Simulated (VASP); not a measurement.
Here is a VASP 6.6.1 calculation.

Contents of INCAR:

```
AGGAC = 0.0 ; ALGO = Normal
BMIX = 3.0 ; EDIFF = 1E-8
ENCUT = 520 ; GGA = OR
GGA_COMPAT = False ; ISIF = 2
ISMEAR = 0 ; LASPH = True
LCHARG = False ; LEFG = True
LMAXMIX = 4 ; LORBIT = 11
LREAL = False ; LSORBIT = True
LUSE_VDW = True ; LWAVE = False
MAGMOM = 0 0 0 0 0 0 0 0 0 ; NELM = 60
PREC = Accurate ; SIGMA = 0.2
```

The input KPOINTS:

```
k-points
0
Monkhorst-Pack
  7 7 7
```

File POSCAR:

```
YC2
4.0415
   -0.454917728566      0.454917728566      0.765582085859
    0.454917728566     -0.454917728566      0.765582085859
    0.454917728566      0.454917728566     -0.765582085859
Y C
1 2
Direct
    0.0000000000      0.0000000000      0.0000000000
    0.6049000000      0.6049000000      0.0000000000
    0.3951000000      0.3951000000      0.0000000000
```

Potentials or basis: VASP PAW PBE potentials, release 64 (Y_sv, C).

The run is started by

```bash
$ cat potpaw_PBE.64/Y_sv/POTCAR potpaw_PBE.64/C/POTCAR > POTCAR
$ mpirun -np 1 vasp_ncl > vasp.out
```

Problem. Predict the pressure.

Solution. 1.3 GPa.

Problem. Estimate the largest force.

Solution. 0.123 eV/Å.

Forces in eV/Å, atoms in the order of the input:
```
Y    0.000  0.000  0.000
C    0.000  0.000  0.123
C    0.000  0.000 -0.123
```

Caveat: the PAW data sets were made with another functional, which shifts forces and pressure a little.

The VASP run behind this (3 atoms in its input) took 2.4 min (wall time) on one MPI rank of AMD EPYC 9R45 (Zen 5). The host was shared with other jobs, which can slow a run.
